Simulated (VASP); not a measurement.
# MnAu2 (I4/mmm) in VASP: single point with PBEsol

Aim: the single point of MnAu2 with PBEsol.

All numbers are computed with VASP 6.6.1; they aren't measurements. Logs are shortened: lines on timing, memory, paths and dates and some standing lists are left out, and cuts for length are marked.

**1. The cell of the first run**

The structure is tetragonal, space group I4/mmm (No. 139). Conventional cell: a = 3.341 Å, b = 3.341 Å, c = 8.600 Å, α = 90.00°, β = 90.00°, γ = 90.00°. Mn (site symmetry 4/mmm) has 10 Au at 2.74 to 2.92 Å and 4 Mn at 3.34 Å within 3.6 Å. Within 3.6 Å of Au (site symmetry 4mm) lie 5 Mn at 2.74 to 2.92 Å and 9 Au at 2.77 to 3.34 Å.

**2. Single point, PBEsol, collinear spin, ferromagnetic start**

File INCAR:

```
PREC     = Accurate       # precision mode
ENCUT    = 520            # plane-wave cutoff, eV
EDIFF    = 1E-7           # SCF threshold, eV
ISMEAR   = 0              # smearing method
SIGMA    = 0.1            # smearing width, eV
LREAL    = False          # projectors in reciprocal space
LASPH    = True           # aspherical terms in the spheres
NELM     = 150            # most SCF steps
ALGO     = Normal         # electronic algorithm
ISIF     = 2              # what is computed and relaxed
LWAVE    = False          # write WAVECAR
LCHARG   = False          # write CHGCAR
ISPIN    = 2              # spin polarisation
MAGMOM   = 4.17 4.17 0 0 0 0 # initial moments
LORBIT   = 11             # projections on sites
LMAXMIX  = 4              # l up to which the mixer works
GGA      = PS             # functional
NBANDS   = 48             # bands
```

File KPOINTS:

```
Automatic mesh
0
Gamma
  10 10 4
```

File POSCAR:

```
MnAu2
1.0
    3.3408847789      0.0000000000      0.0000000000
    0.0000000000      3.3408847789      0.0000000000
    0.0000000000      0.0000000000      8.5999034552
Mn Au
2 4
Direct
    0.0000000000      0.0000000000      0.0000000000
    0.5000000000      0.5000000000      0.5000000000
    0.5000000000      0.5000000000      0.1609177104
    0.0000000000      0.0000000000      0.3390822896
    0.0000000000      0.0000000000      0.6609177104
    0.5000000000      0.5000000000      0.8390822896
```

Potentials or basis: VASP PAW PBE potentials, release 64 (Mn_pv, Au).

Launch:

```console
> cat potpaw_PBE.64/Mn_pv/POTCAR potpaw_PBE.64/Au/POTCAR > POTCAR
> mpirun -np 1 vasp_std > vasp.out
```

OUTCAR:

```text
PREC = Accurate
   ENCUT = 520
   EDIFF = 1E-7
   ISMEAR = 0
   LREAL = False
   LASPH = True
   NELM = 150
   ISIF = 2
   ISPIN = 2
   LORBIT = 11
   GGA = PS

 ion  position               nearest neighbor table
   1  0.000  0.000  0.000-   3 2.74   6 2.74   3 2.74   6 2.74   3 2.74   6 2.74   3 2.74   6 2.74
                             5 2.92   4 2.92
   2  0.500  0.500  0.500-   4 2.74   5 2.74   4 2.74   5 2.74   4 2.74   5 2.74   4 2.74   5 2.74
                             3 2.92   6 2.92
   3  0.500  0.500  0.161-   1 2.74   1 2.74   1 2.74   1 2.74   6 2.77   4 2.82   4 2.82   4 2.82
                             4 2.82   2 2.92
   4  0.000  0.000  0.339-   2 2.74   2 2.74   2 2.74   2 2.74   5 2.77   3 2.82   3 2.82   3 2.82
                             3 2.82   1 2.92
   5  0.000  0.000  0.661-   2 2.74   2 2.74   2 2.74   2 2.74   4 2.77   6 2.82   6 2.82   6 2.82
                             6 2.82   1 2.92
   6  0.500  0.500  0.839-   1 2.74   1 2.74   1 2.74   1 2.74   3 2.77   5 2.82   5 2.82   5 2.82
                             5 2.82   2 2.92

  LATTYP: Found a simple tetragonal cell.
 ALAT       =     3.3408847789
 C/A-ratio  =     2.5741394943

  Lattice vectors:

 A1 = (   3.3408847789,   0.0000000000,   0.0000000000)
 A2 = (   0.0000000000,   3.3408847789,   0.0000000000)
 A3 = (   0.0000000000,   0.0000000000,   8.5999034552)

Analysis of symmetry for initial positions (statically):
=====================================================================
 Subroutine PRICEL returns following result:

  LATTYP: Found a body centered tetragonal cell.
 ALAT       =     3.3408847789
 C/A-ratio  =     2.5741394943

  Lattice vectors:

 A1 = (  -1.6704423895,   1.6704423895,   4.2999517276)
 A2 = (   1.6704423895,  -1.6704423895,   4.2999517276)
 A3 = (   1.6704423895,   1.6704423895,  -4.2999517276)

   2 primitive cells build up your supercell.

 Routine SETGRP: Setting up the symmetry group for a
 simple tetragonal supercell.

 Subroutine GETGRP returns: Found 16 space group operations
 (whereof 16 operations were pure point group operations)
 out of a pool of 16 trial point group operations.

The static configuration has the point symmetry D_4h.

Analysis of symmetry for dynamics (positions and initial velocities):
=====================================================================
 Subroutine PRICEL returns following result:

  LATTYP: Found a body centered tetragonal cell.
 ALAT       =     3.3408847789
 C/A-ratio  =     2.5741394943

  Lattice vectors:

 A1 = (  -1.6704423895,   1.6704423895,   4.2999517276)
 A2 = (   1.6704423895,  -1.6704423895,   4.2999517276)
 A3 = (   1.6704423895,   1.6704423895,  -4.2999517276)

   2 primitive cells build up your supercell.

 Routine SETGRP: Setting up the symmetry group for a
 simple tetragonal supercell.

 Subroutine GETGRP returns: Found 16 space group operations
 (whereof 16 operations were pure point group operations)
 out of a pool of 16 trial point group operations.

The dynamic configuration has the point symmetry D_4h.

Analysis of structural, dynamic, and magnetic symmetry:
=====================================================================
 Subroutine PRICEL returns following result:

  LATTYP: Found a body centered tetragonal cell.
 ALAT       =     3.3408847789
 C/A-ratio  =     2.5741394943

  Lattice vectors:

 A1 = (  -1.6704423895,   1.6704423895,   4.2999517276)
 A2 = (   1.6704423895,  -1.6704423895,   4.2999517276)
 A3 = (   1.6704423895,   1.6704423895,  -4.2999517276)

   2 primitive cells build up your supercell.

 Routine SETGRP: Setting up the symmetry group for a
 simple tetragonal supercell.

 Subroutine GETGRP returns: Found 16 space group operations
 (whereof 16 operations were pure point group operations)
 out of a pool of 16 trial point group operations.

The overall configuration has the point symmetry D_4h.

 Subroutine INISYM returns: Found 16 space group operations
 (whereof 16 operations are pure point group operations),
 and found     2 'primitive' translations

----------------------------------------------------------------------------------------

                                     Primitive cell

  volume of cell :      47.9940

  direct lattice vectors                    reciprocal lattice vectors
    -1.670442389  1.670442389  4.299951728     0.000000000  0.299321906  0.116280375
     1.670442389 -1.670442389  4.299951728     0.299321906  0.000000000  0.116280375
     1.670442389  1.670442389 -4.299951728     0.299321906  0.299321906  0.000000000

  length of vectors
     4.906153321  4.906153321  4.906153321     0.321114822  0.321114822  0.423305099

  position of ions in fractional coordinates (direct lattice)
     0.000000000  0.000000000  0.000000000
     0.660917710  0.660917710  0.000000000
     0.339082290  0.339082290  0.000000000

  ion indices of the primitive-cell ions
   primitive index   ion index
                 1           1
                 2           5
                 3           4

----------------------------------------------------------------------------------------

 KPOINTS: Automatic mesh

Automatic generation of k-mesh.
 Grid dimensions read from file:
 generate k-points for:   10   10    4

 Generating k-lattice:

  Cartesian coordinates                     Fractional coordinates (reciprocal lattice)
     0.029932191  0.000000000  0.000000000     0.100000000  0.000000000  0.000000000
     0.000000000  0.029932191  0.000000000     0.000000000  0.100000000  0.000000000
     0.000000000  0.000000000  0.029070094     0.000000000  0.000000000  0.250000000

  Length of vectors
     0.029932191  0.029932191  0.029070094

  Shift w.r.t. Gamma in fractional coordinates (k-lattice)
     0.000000000  0.000000000  0.000000000

 Subroutine IBZKPT returns following result:
 ===========================================

 Found     63 irreducible k-points:

 Following reciprocal coordinates:
            Coordinates               Weight
  0.000000  0.000000  0.000000      1.000000
  0.100000  0.000000  0.000000      4.000000
  0.200000  0.000000  0.000000      4.000000
  0.300000  0.000000  0.000000      4.000000
  0.400000  0.000000  0.000000      4.000000
  0.500000  0.000000  0.000000      2.000000
[... 16 lines left out ...]
  0.100000  0.000000  0.250000      8.000000
  0.200000  0.000000  0.250000      8.000000
 [... further k-points ...]
   k-points           NKPTS =     63   k-points in BZ     NKDIM =     63   number of bands    NBANDS=     48
   number of dos      NEDOS =    301   number of ions     NIONS =      6
   total plane-waves  NPLWV =  50176
   dimension x,y,z NGX =    28 NGY =   28 NGZ =   64
   dimension x,y,z NGXF=    56 NGYF=   56 NGZF=  128
   ions per type =               2   4
   NGX,Y,Z   is equivalent  to a cutoff of  13.93, 13.93, 12.37 a.u.
   NGXF,Y,Z  is equivalent  to a cutoff of  27.87, 27.87, 24.74 a.u.
 SYSTEM =  unknown system
   PREC   = accura    normal or accurate (medium, high low for compatibility)
   ISTART =      0    job   : 0-new  1-cont  2-samecut
   ICHARG =      2    charge: 1-file 2-atom 10-const
   ISPIN  =      2    spin polarized calculation?
   LNONCOLLINEAR =      F non collinear calculations
   LSORBIT =      F    spin-orbit coupling
   LASPH  =      T    aspherical Exc in radial PAW
   ENCUT  =  520.0 eV  38.22 Ry    6.18 a.u.   6.21  6.21 15.99*2*pi/ulx,y,z
   NELM   =    150;   NELMIN=  2; NELMDL= -5     # of ELM steps
   EDIFF  = 0.1E-06   stopping-criterion for ELM
   LREAL  =      F    real-space projection
   EDIFFG = 0.1E-05   stopping-criterion for IOM
   NSW    =      0    number of steps for IOM
   IBRION =     -1    ionic relax: 0-MD 1-quasi-New 2-CG
   NFREE  =      0    steps in history (QN), initial steepest desc. (CG)
   ISIF   =      2    stress and relaxation
   ISYM   =      2    0-nonsym 1-usesym 2-fastsym
   POTIM  = 0.5000    time-step for ionic-motion
   TEBEG  =    0.0;   TEEND  =   0.0 temperature during run
   PSTRESS=    0.0 pullay stress
   NELECT =      70.0000    total number of electrons
   NUPDOWN=      -1.0000    fix difference up-down
   EMIN   =  10.00;   EMAX   =-10.00  energy-range for DOS
   EFERMI =   0.00;   METHOD = LEGACY
   ISMEAR =     0;   SIGMA  =   0.10  broadening in eV -4-tet -1-fermi 0-gaus
   EFERMI_NEDOS =   21; number of points for ismear=-14 and -15
   IALGO  =     38    algorithm
   IMIX   =      4    mixing-type and parameters
     AMIX     =   0.40;   BMIX     =  1.00
     AMIX_MAG =   1.60;   BMIX_MAG =  1.00
  volume/ion in A,a.u.               =      16.00       107.96
  Fermi-wavevector in a.u.,A,eV,Ry     =   1.473563  2.784630 29.543519  2.171387
  Thomas-Fermi vector in A             =   2.588441
   LORBIT       =     11    0 simple, 1 ext, 2 COOP (PROOUT), +10 PAW based schemes
   GGA     = PS    functional components
   LHFCALC =     F    Hartree Fock is set to
   AEXX    =    0.0000 exact exchange contribution
   IVDW    =     0    specifies the selected vdW correction
   LEPSILON=     F    determine dielectric tensor
   LRPA    =     F    only Hartree local field effects (RPA)
 spin polarized calculation
 Gauss-broadening in eV      SIGMA  =   0.10
  energy-cutoff  :      520.00
  volume of cell :       95.99
 maximum number of plane-waves:      2600
 NGX is ok and might be reduce to    28
   NGX = 13   NGY = 13   NGZ = 31

 number of electron      70.0000027 magnetization       7.9425688

 Free energy of the ion-electron system (eV)
  ---------------------------------------------------
  ext. energy  EPLUGINS =         0.00000000
  ---------------------------------------------------
  free energy    TOTEN  =       -35.47954161 eV

  energy without entropy =      -35.47211833  energy(sigma->0) =      -35.47582997

 E-fermi :   9.0858     XC(G=0): -12.7802

 val. band max:        9.0781020511   @ k =   0.3000   0.1000   0.0000
 cond. band min:       9.1228403163   @ k =   0.5000   0.2000   0.2500
 fundamental gap:      0.0447382652
 Fermi energy:         9.0857943345

 spin component 1

 k-point     1 :       0.0000    0.0000    0.0000
  band No.  band energies     occupation
      1     -40.6938      1.00000
      2     -40.6938      1.00000
      3     -40.6938      1.00000
      4     -40.6938      1.00000
      5     -40.6710      1.00000
      6     -40.6706      1.00000
[... 39 lines left out ...]
     46      18.8245      0.00000
     47      18.8245      0.00000
[... 1148 lines left out ...]
     46      17.7643      0.00000
     47      18.7900      0.00000

 [... further k-points ...]

 spin component 2

 k-point     1 :       0.0000    0.0000    0.0000
  band No.  band energies     occupation
      1     -36.6812      1.00000
      2     -36.6806      1.00000
      3     -36.6800      1.00000
      4     -36.6800      1.00000
      5     -36.6799      1.00000
      6     -36.6799      1.00000
[... 39 lines left out ...]
     46      19.3594      0.00000
     47      19.4879      0.00000
[... 1148 lines left out ...]
     46      18.2585      0.00000
     47      19.2080      0.00000

 [... further k-points ...]

 [bands above 47 left out]

------------------------ aborting loop because EDIFF is reached ----------------------------------------

  FORCE on cell =-STRESS in cart. coord.  units (eV):
  Direction    XX          YY          ZZ          XY          YZ          ZX
  --------------------------------------------------------------------------------------
  -------------------------------------------------------------------------------------
  Total       -0.1623064     -0.1623064      0.2238486      0.0000000      0.0000000      0.0000000
  in kB       -2.7091289     -2.7091289      3.7363573      0.0000000      0.0000000      0.0000000
  external PRESSURE =      -0.5606335 kB  Pullay stress =       0.0000000 kB

 VOLUME and BASIS-vectors are now :
 -----------------------------------------------------------------------------
  energy-cutoff  :      520.00
  volume of cell :       95.99
      direct lattice vectors                 reciprocal lattice vectors
     3.340884779  0.000000000  0.000000000     0.299321906  0.000000000  0.000000000
     0.000000000  3.340884779  0.000000000     0.000000000  0.299321906  0.000000000
     0.000000000  0.000000000  8.599903455     0.000000000  0.000000000  0.116280375

 POSITION                                       TOTAL-FORCE (eV/Angst)
 -----------------------------------------------------------------------------------
      0.00000      0.00000      0.00000         0.000000     -0.000000      0.000000
      1.67044      1.67044      4.29995         0.000000     -0.000000     -0.000000
      1.67044      1.67044      1.38388        -0.000000      0.000000     -0.003269
      0.00000      0.00000      2.91607         0.000000     -0.000000      0.003269
      0.00000      0.00000      5.68383        -0.000000      0.000000     -0.003269
      1.67044      1.67044      7.21603        -0.000000      0.000000      0.003269
 -----------------------------------------------------------------------------------
    total drift:                                0.000000      0.000000      0.000000

  FREE ENERGIE OF THE ION-ELECTRON SYSTEM (eV)
  ---------------------------------------------------
  free  energy   TOTEN  =       -35.4795416116 eV

  energy  without entropy=      -35.4721183275  energy(sigma->0) =      -35.47582997

 total charge

# of ion       s       p       d       tot
------------------------------------------
    1        0.271   6.224   4.960  11.455
    2        0.271   6.224   4.960  11.455
    3        0.630   0.428   8.682   9.741
    4        0.630   0.428   8.682   9.741
    5        0.630   0.428   8.682   9.741
    6        0.630   0.428   8.682   9.741
--------------------------------------------------
tot          3.063  14.161  44.649  61.873

 magnetization (x)

# of ion       s       p       d       tot
------------------------------------------
    1        0.025   0.015   3.746   3.786
    2        0.025   0.015   3.746   3.786
    3       -0.033  -0.027   0.098   0.039
    4       -0.033  -0.027   0.098   0.039
    5       -0.033  -0.027   0.098   0.039
    6       -0.033  -0.027   0.098   0.039
--------------------------------------------------
tot         -0.081  -0.077   7.886   7.728
```

Wall time 18 min (1 thread of Oxide Virtual Turin-like, shared host); peak memory 0.49 GiB.

What came out:

```
Free energy                                           : -35.4795 eV
Pressure                                              : -0.1 GPa
Largest force                                         : 0.003 eV/Å
Net moment                                            : 7.94 μB per cell
Site moments                                          : Mn +3.79; Au +0.04 μB
Valence electrons inside the program's atomic spheres : Mn 11.46; Au 9.74
```

Forces in eV/Å, atoms in the order of the input:
```
Mn   0.000  0.000  0.000
Mn   0.000  0.000  0.000
Au   0.000  0.000 -0.003
Au   0.000  0.000  0.003
Au   0.000  0.000 -0.003
Au   0.000  0.000  0.003
```

Caveat: the PAW data sets were made with another functional, which shifts forces and pressure a little; spin-orbit coupling is left out, which moves the levels of the heavy elements.
